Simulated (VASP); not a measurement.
# HfIr3 (Pm-3m) in VASP: further runs

Runs on HfIr3. Level: PBEsol. Tasks: single point.

All numbers are computed with VASP 6.6.1; they aren't measurements. Logs are shortened: lines on timing, memory, paths and dates and some standing lists are left out, and cuts for length are marked.

### 1 The cell of the first run

It takes space group Pm-3m (No. 221, cubic). The conventional cell has a = 3.926 Å, b = 3.926 Å, c = 3.926 Å, α = 90.00°, β = 90.00°, γ = 90.00°. Within 3.7 Å of Hf (site symmetry m-3m) lie 12 Ir at 2.78 Å. Ir (site symmetry 4/mmm) has 4 Hf at 2.78 Å and 8 Ir at 2.78 Å within 3.7 Å.

### 2 Single point, PBEsol

INCAR reads:

```
  PREC = Accurate
  ENCUT = 500
  EDIFF = 1E-6
  ISMEAR = 0
  SIGMA = 0.1
  LREAL = F
  LASPH = T
  NELM = 120
  ALGO = Normal
  ISIF = 2
  LWAVE = F
  LCHARG = F
  GGA = PS
  NBANDS = 26
  GGA_COMPAT = F
```

KPOINTS reads:

```
Automatic mesh
0
Gamma
  2 2 2
```

POSCAR reads:

```
HfIr3
1.0
    3.9260000000      0.0000000000      0.0000000000
    0.0000000000      3.9260000000      0.0000000000
    0.0000000000      0.0000000000      3.9260000000
Hf Ir
1 3
Direct
    0.0000000000      0.0000000000      0.0000000000
    0.0000000000      0.5000000000      0.5000000000
    0.5000000000      0.0000000000      0.5000000000
    0.5000000000      0.5000000000      0.0000000000
```

Potentials or basis: VASP PAW PBE potentials, release 64 (Hf_pv, Ir).

The run is started by

```console
cat potpaw_PBE.64/Hf_pv/POTCAR potpaw_PBE.64/Ir/POTCAR > POTCAR
mpirun -np 1 vasp_std > vasp.out
```

OUTCAR:

```text
PREC = Accurate
   ENCUT = 500
   EDIFF = 1E-6
   ISMEAR = 0
   LREAL = F
   LASPH = T
   NELM = 120
   ISIF = 2
   GGA = PS

 ion  position               nearest neighbor table
   1  0.000  0.000  0.000-   2 2.78   3 2.78   4 2.78   2 2.78   3 2.78   2 2.78   4 2.78   2 2.78
                             3 2.78   4 2.78   3 2.78   4 2.78
   2  0.000  0.500  0.500-   1 2.78   3 2.78   4 2.78   1 2.78   4 2.78   1 2.78   3 2.78   1 2.78
                             3 2.78   4 2.78   4 2.78   3 2.78
   3  0.500  0.000  0.500-   1 2.78   2 2.78   4 2.78   1 2.78   4 2.78   2 2.78   4 2.78   4 2.78
                             1 2.78   2 2.78   1 2.78   2 2.78
   4  0.500  0.500  0.000-   1 2.78   2 2.78   3 2.78   2 2.78   3 2.78   1 2.78   3 2.78   3 2.78
                             1 2.78   2 2.78   2 2.78   1 2.78

  LATTYP: Found a simple cubic cell.
 ALAT       =     3.9260000000

  Lattice vectors:

 A1 = (   3.9260000000,   0.0000000000,   0.0000000000)
 A2 = (   0.0000000000,   3.9260000000,   0.0000000000)
 A3 = (   0.0000000000,   0.0000000000,   3.9260000000)

Analysis of symmetry for initial positions (statically):
=====================================================================
 Subroutine PRICEL returns:
 Original cell was already a primitive cell.

 Routine SETGRP: Setting up the symmetry group for a
 simple cubic supercell.

 Subroutine GETGRP returns: Found 48 space group operations
 (whereof 48 operations were pure point group operations)
 out of a pool of 48 trial point group operations.

The static configuration has the point symmetry O_h .

Analysis of symmetry for dynamics (positions and initial velocities):
=====================================================================
 Subroutine PRICEL returns:
 Original cell was already a primitive cell.

 Routine SETGRP: Setting up the symmetry group for a
 simple cubic supercell.

 Subroutine GETGRP returns: Found 48 space group operations
 (whereof 48 operations were pure point group operations)
 out of a pool of 48 trial point group operations.

The dynamic configuration has the point symmetry O_h .

 Subroutine INISYM returns: Found 48 space group operations
 (whereof 48 operations are pure point group operations),
 and found     1 'primitive' translations

----------------------------------------------------------------------------------------

                                     Primitive cell

  volume of cell :      60.5133

  direct lattice vectors                    reciprocal lattice vectors
     3.926000000  0.000000000  0.000000000     0.254712175  0.000000000  0.000000000
     0.000000000  3.926000000  0.000000000     0.000000000  0.254712175  0.000000000
     0.000000000  0.000000000  3.926000000     0.000000000  0.000000000  0.254712175

  length of vectors
     3.926000000  3.926000000  3.926000000     0.254712175  0.254712175  0.254712175

  position of ions in fractional coordinates (direct lattice)
     0.000000000  0.000000000  0.000000000
     0.000000000  0.500000000  0.500000000
     0.500000000  0.000000000  0.500000000
     0.500000000  0.500000000  0.000000000

  ion indices of the primitive-cell ions
   primitive index   ion index
                 1           1
                 2           2
                 3           3
                 4           4

----------------------------------------------------------------------------------------

 KPOINTS: Automatic mesh

Automatic generation of k-mesh.
 Grid dimensions read from file:
 generate k-points for:    2    2    2

 Generating k-lattice:

  Cartesian coordinates                     Fractional coordinates (reciprocal lattice)
     0.127356088  0.000000000  0.000000000     0.500000000  0.000000000  0.000000000
     0.000000000  0.127356088  0.000000000     0.000000000  0.500000000  0.000000000
     0.000000000  0.000000000  0.127356088     0.000000000  0.000000000  0.500000000

  Length of vectors
     0.127356088  0.127356088  0.127356088

  Shift w.r.t. Gamma in fractional coordinates (k-lattice)
     0.000000000  0.000000000  0.000000000

 Subroutine IBZKPT returns following result:
 ===========================================

 Found      4 irreducible k-points:

 Following reciprocal coordinates:
            Coordinates               Weight
  0.000000  0.000000  0.000000      1.000000
  0.500000  0.000000  0.000000      3.000000
  0.500000  0.500000  0.000000      3.000000
  0.500000  0.500000  0.500000      1.000000
   k-points           NKPTS =      4   k-points in BZ     NKDIM =      4   number of bands    NBANDS=     26
   number of dos      NEDOS =    301   number of ions     NIONS =      4
   total plane-waves  NPLWV =  27000
   dimension x,y,z NGX =    30 NGY =   30 NGZ =   30
   dimension x,y,z NGXF=    60 NGYF=   60 NGZF=   60
   ions per type =               1   3
   NGX,Y,Z   is equivalent  to a cutoff of  12.70, 12.70, 12.70 a.u.
   NGXF,Y,Z  is equivalent  to a cutoff of  25.41, 25.41, 25.41 a.u.
 SYSTEM =  unknown system
   PREC   = accura    normal or accurate (medium, high low for compatibility)
   ISTART =      0    job   : 0-new  1-cont  2-samecut
   ICHARG =      2    charge: 1-file 2-atom 10-const
   ISPIN  =      1    spin polarized calculation?
   LNONCOLLINEAR =      F non collinear calculations
   LSORBIT =      F    spin-orbit coupling
   LASPH  =      T    aspherical Exc in radial PAW
   ENCUT  =  500.0 eV  36.75 Ry    6.06 a.u.   7.16  7.16  7.16*2*pi/ulx,y,z
   NELM   =    120;   NELMIN=  2; NELMDL= -5     # of ELM steps
   EDIFF  = 0.1E-05   stopping-criterion for ELM
   LREAL  =      F    real-space projection
   EDIFFG = 0.1E-04   stopping-criterion for IOM
   NSW    =      0    number of steps for IOM
   IBRION =     -1    ionic relax: 0-MD 1-quasi-New 2-CG
   NFREE  =      0    steps in history (QN), initial steepest desc. (CG)
   ISIF   =      2    stress and relaxation
   ISYM   =      2    0-nonsym 1-usesym 2-fastsym
   POTIM  = 0.5000    time-step for ionic-motion
   TEBEG  =    0.0;   TEEND  =   0.0 temperature during run
   PSTRESS=    0.0 pullay stress
   NELECT =      37.0000    total number of electrons
   NUPDOWN=      -1.0000    fix difference up-down
   EMIN   =  10.00;   EMAX   =-10.00  energy-range for DOS
   EFERMI =   0.00;   METHOD = LEGACY
   ISMEAR =     0;   SIGMA  =   0.10  broadening in eV -4-tet -1-fermi 0-gaus
   EFERMI_NEDOS =   21; number of points for ismear=-14 and -15
   IALGO  =     38    algorithm
   IMIX   =      4    mixing-type and parameters
     AMIX     =   0.40;   BMIX     =  1.00
     AMIX_MAG =   1.60;   BMIX_MAG =  1.00
  volume/ion in A,a.u.               =      15.13       102.09
  Fermi-wavevector in a.u.,A,eV,Ry     =   1.389500  2.625774 26.268895  1.930709
  Thomas-Fermi vector in A             =   2.513524
   LORBIT       =      0    0 simple, 1 ext, 2 COOP (PROOUT), +10 PAW based schemes
   GGA     = PS    functional components
   LHFCALC =     F    Hartree Fock is set to
   AEXX    =    0.0000 exact exchange contribution
   IVDW    =     0    specifies the selected vdW correction
   LEPSILON=     F    determine dielectric tensor
   LRPA    =     F    only Hartree local field effects (RPA)
 non-spin polarized calculation
 Gauss-broadening in eV      SIGMA  =   0.10
  energy-cutoff  :      500.00
  volume of cell :       60.51
 maximum number of plane-waves:      1568
 NGX is ok and might be reduce to    30
   NGX = 15   NGY = 15   NGZ = 15

 number of electron      36.9999994 magnetization

 Free energy of the ion-electron system (eV)
  ---------------------------------------------------
  ext. energy  EPLUGINS =         0.00000000
  ---------------------------------------------------
  free energy    TOTEN  =       -43.59408276 eV

  energy without entropy =      -43.56668593  energy(sigma->0) =      -43.58038434

 E-fermi :   9.0059     XC(G=0): -13.5891

 val. band max:        8.9400123741   @ k =   0.5000   0.0000   0.0000
 cond. band min:       9.0718752372   @ k =   0.5000   0.5000   0.5000
 fundamental gap:      0.1318628631
 Fermi energy:         9.0059438215

 k-point     1 :       0.0000    0.0000    0.0000
  band No.  band energies     occupation
      1     -21.9971      2.00000
      2     -21.9971      2.00000
      3     -21.9971      2.00000
      4      -1.2551      2.00000
      5       1.9431      2.00000
      6       1.9431      2.00000
[... 18 lines left out ...]
     25      14.8890      0.00000
     26      14.8890      0.00000

 k-point     2 :       0.5000    0.0000    0.0000
  band No.  band energies     occupation
      1     -22.0864      2.00000
      2     -22.0126      2.00000
      3     -22.0126      2.00000
      4       1.5973      2.00000
      5       1.8725      2.00000
      6       3.5175      2.00000
[... 18 lines left out ...]
     25      14.6846      0.00000
     26      16.3678      0.00000

 k-point     3 :       0.5000    0.5000    0.0000
  band No.  band energies     occupation
      1     -22.0609      2.00000
      2     -22.0609      2.00000
      3     -22.0265      2.00000
      4       3.3065      2.00000
      5       3.3065      2.00000
      6       3.6225      2.00000
[... 18 lines left out ...]
     25      11.8448      0.00000
     26      15.1095      0.00000

 k-point     4 :       0.5000    0.5000    0.5000
  band No.  band energies     occupation
      1     -22.0345      2.00000
      2     -22.0345      2.00000
      3     -22.0345      2.00000
      4       1.7138      2.00000
      5       1.7138      2.00000
      6       1.7138      2.00000
[... 18 lines left out ...]
     25      12.3544      0.00000
     26      13.8197      0.00000

------------------------ aborting loop because EDIFF is reached ----------------------------------------

  FORCE on cell =-STRESS in cart. coord.  units (eV):
  Direction    XX          YY          ZZ          XY          YZ          ZX
  --------------------------------------------------------------------------------------
  -------------------------------------------------------------------------------------
  Total       -1.0365327     -1.0365327     -1.0365327      0.0000000      0.0000000     -0.0000000
  in kB      -27.4437021    -27.4437021    -27.4437021      0.0000000      0.0000000     -0.0000000
  external PRESSURE =     -27.4437021 kB  Pullay stress =       0.0000000 kB

 VOLUME and BASIS-vectors are now :
 -----------------------------------------------------------------------------
  energy-cutoff  :      500.00
  volume of cell :       60.51
      direct lattice vectors                 reciprocal lattice vectors
     3.926000000  0.000000000  0.000000000     0.254712175  0.000000000  0.000000000
     0.000000000  3.926000000  0.000000000     0.000000000  0.254712175  0.000000000
     0.000000000  0.000000000  3.926000000     0.000000000  0.000000000  0.254712175

 POSITION                                       TOTAL-FORCE (eV/Angst)
 -----------------------------------------------------------------------------------
      0.00000      0.00000      0.00000         0.000000      0.000000      0.000000
      0.00000      1.96300      1.96300         0.000000      0.000000      0.000000
      1.96300      0.00000      1.96300         0.000000      0.000000      0.000000
      1.96300      1.96300      0.00000         0.000000      0.000000      0.000000
 -----------------------------------------------------------------------------------
    total drift:                                0.000000      0.000000     -0.000000

  FREE ENERGIE OF THE ION-ELECTRON SYSTEM (eV)
  ---------------------------------------------------
  free  energy   TOTEN  =       -43.5940827629 eV

  energy  without entropy=      -43.5666859251  energy(sigma->0) =      -43.58038434
```

Wall time 26 s (1 thread of Intel Xeon 8259CL, shared host); peak memory 0.17 GiB.

What came out:

| Quantity | Value |
| --- | --- |
| Free energy | -43.5941 eV |
| Pressure | -2.7 GPa |
| Band gap on the k mesh | zero (an odd number of electrons rules out a gap without spin polarisation) |

Levels at points of the mesh, in eV from the Fermi level:
```
           k point  band 15  band 16  band 17  band 18  band 19  band 20
(0.00, 0.00, 0.00)    -0.44     0.87     1.47     1.47     1.47     2.24
(0.50, 0.00, 0.00)    -2.13    -1.72    -1.60    -1.60    -0.07     1.16
(0.50, 0.50, 0.00)    -2.48    -2.23    -2.05    -2.05    -1.25    -1.14
(0.50, 0.50, 0.50)    -2.30    -0.64     0.07     0.07     0.07     0.92
```

Caveat: the k points lie up to 0.80 Å⁻¹ apart, too coarse for converged energies and pressures of a metal; the PAW data sets were made with another functional, which shifts forces and pressure a little; spin-orbit coupling is left out, which moves the levels of the heavy elements.

### 3 Single point, PBEsol

INCAR reads:

```
PREC = Accurate ; ENCUT = 500
EDIFF = 1E-6 ; ISMEAR = 0
SIGMA = 0.1 ; LREAL = False
LASPH = True ; NELM = 120
ALGO = Normal ; ISIF = 2
LWAVE = False ; LCHARG = False
GGA = PS ; NBANDS = 26
GGA_COMPAT = False
```

KPOINTS reads:

```
regular mesh
0
Gamma
  3 3 3
```

POSCAR is that of step 2.

Potentials or basis: VASP PAW PBE potentials, release 64 (Hf_pv, Ir).

The run is started by

```console
cat potpaw_PBE.64/Hf_pv/POTCAR potpaw_PBE.64/Ir/POTCAR > POTCAR
mpirun -np 1 vasp_std > vasp.out
```

Wall time 23 s (1 thread of Intel Xeon 8259CL, shared host); peak memory 0.17 GiB.

The run converged. Its results:

| Item | Value |
| --- | --- |
| Free energy | -43.3070 eV |
| Pressure | -1.2 GPa |
| Band gap on the k mesh | zero (an odd number of electrons rules out a gap without spin polarisation) |

Levels at points of the mesh, in eV from the Fermi level:
```csv
k point,band 15,band 16,band 17,band 18,band 19,band 20,band 21,band 22
"(0.00, 0.00, 0.00)",-0.05,1.32,1.84,1.84,1.84,2.91,2.91,2.91
```

Caveat: the k points lie up to 0.53 Å⁻¹ apart, too coarse for converged energies and pressures of a metal; the PAW data sets were made with another functional, which shifts forces and pressure a little; spin-orbit coupling is left out, which moves the levels of the heavy elements.

### 4 Single point, PBEsol

INCAR reads:

```
SYSTEM = HfIr3
PREC = Accurate
ENCUT = 500
EDIFF = 1E-6
ISMEAR = 0
SIGMA = 0.1
LREAL = .FALSE.
LASPH = .TRUE.
NELM = 120
ALGO = Normal
ISIF = 2
LWAVE = .FALSE.
LCHARG = .TRUE.
GGA = PS
LELF = .TRUE.
LVHAR = .TRUE.
NBANDS = 26
GGA_COMPAT = .FALSE.
```

KPOINTS reads:

```
regular mesh
0
G
  4 4 4
  0 0 0
```

POSCAR is that of step 3.

The run is started by

```console
cat potpaw_PBE.64/Hf_pv/POTCAR potpaw_PBE.64/Ir/POTCAR > POTCAR
mpirun -np 1 vasp_std > vasp.out
```

Wall time 36 s (1 thread of Intel Xeon 8259CL, shared host); peak memory 0.17 GiB.

Results (log left out):

```
Free energy            : -43.2528 eV
Pressure               : -1.3 GPa
Band gap on the k mesh : zero (an odd number of electrons rules out a gap without spin polarisation)
```

Levels at points of the mesh, in eV from the Fermi level:
| k point | band 14 | band 15 | band 16 | band 17 | band 18 | band 19 | band 20 | band 21 | band 22 | band 23 |
| --- | --- | --- | --- | --- | --- | --- | --- | --- | --- | --- |
| (0.00, 0.00, 0.00) | -0.04 | -0.04 | 1.32 | 1.86 | 1.86 | 1.86 | 2.89 | 2.89 | 2.89 | 4.81 |
| (0.50, 0.00, 0.00) | -2.17 | -1.77 | -1.21 | -1.11 | -1.11 | 0.31 | 1.86 | 2.01 | 2.01 | 3.18 |
| (0.50, 0.50, 0.00) | -3.08 | -1.73 | -1.66 | -1.65 | -1.65 | -0.73 | -0.72 | 2.93 | 2.93 | 3.28 |
| (0.50, 0.50, 0.50) | -1.68 | -1.68 | -0.24 | 0.82 | 0.82 | 0.82 | 1.34 | 1.34 | 1.34 | 3.91 |

Caveat: the k points lie up to 0.40 Å⁻¹ apart, too coarse for converged energies and pressures of a metal; the PAW data sets were made with another functional, which shifts forces and pressure a little; spin-orbit coupling is left out, which moves the levels of the heavy elements.

### 5 The runs side by side

```tsv
k mesh	gap on the mesh (eV)	pressure (GPa)
2 × 2 × 2	none	-2.7
3 × 3 × 3	none	-1.2
4 × 4 × 4	none	-1.3
```

Alike in all rows: task single point; level PBEsol; potentials or basis VASP PAW PBE potentials, release 64 (Hf_pv, Ir); no spin polarisation; cell as given; cutoff (eV) 500; smearing gaussian 0.1 eV.

Caveats: all runs use coarse meshes; the PAW data sets were made with another functional, which shifts forces and pressure a little; spin-orbit coupling is left out, which moves the levels of the heavy elements.

Absolute energies hang on the potentials; compare differences alone.

The gap in the log of VASP goes by the Fermi energy; the results here count the filled bands.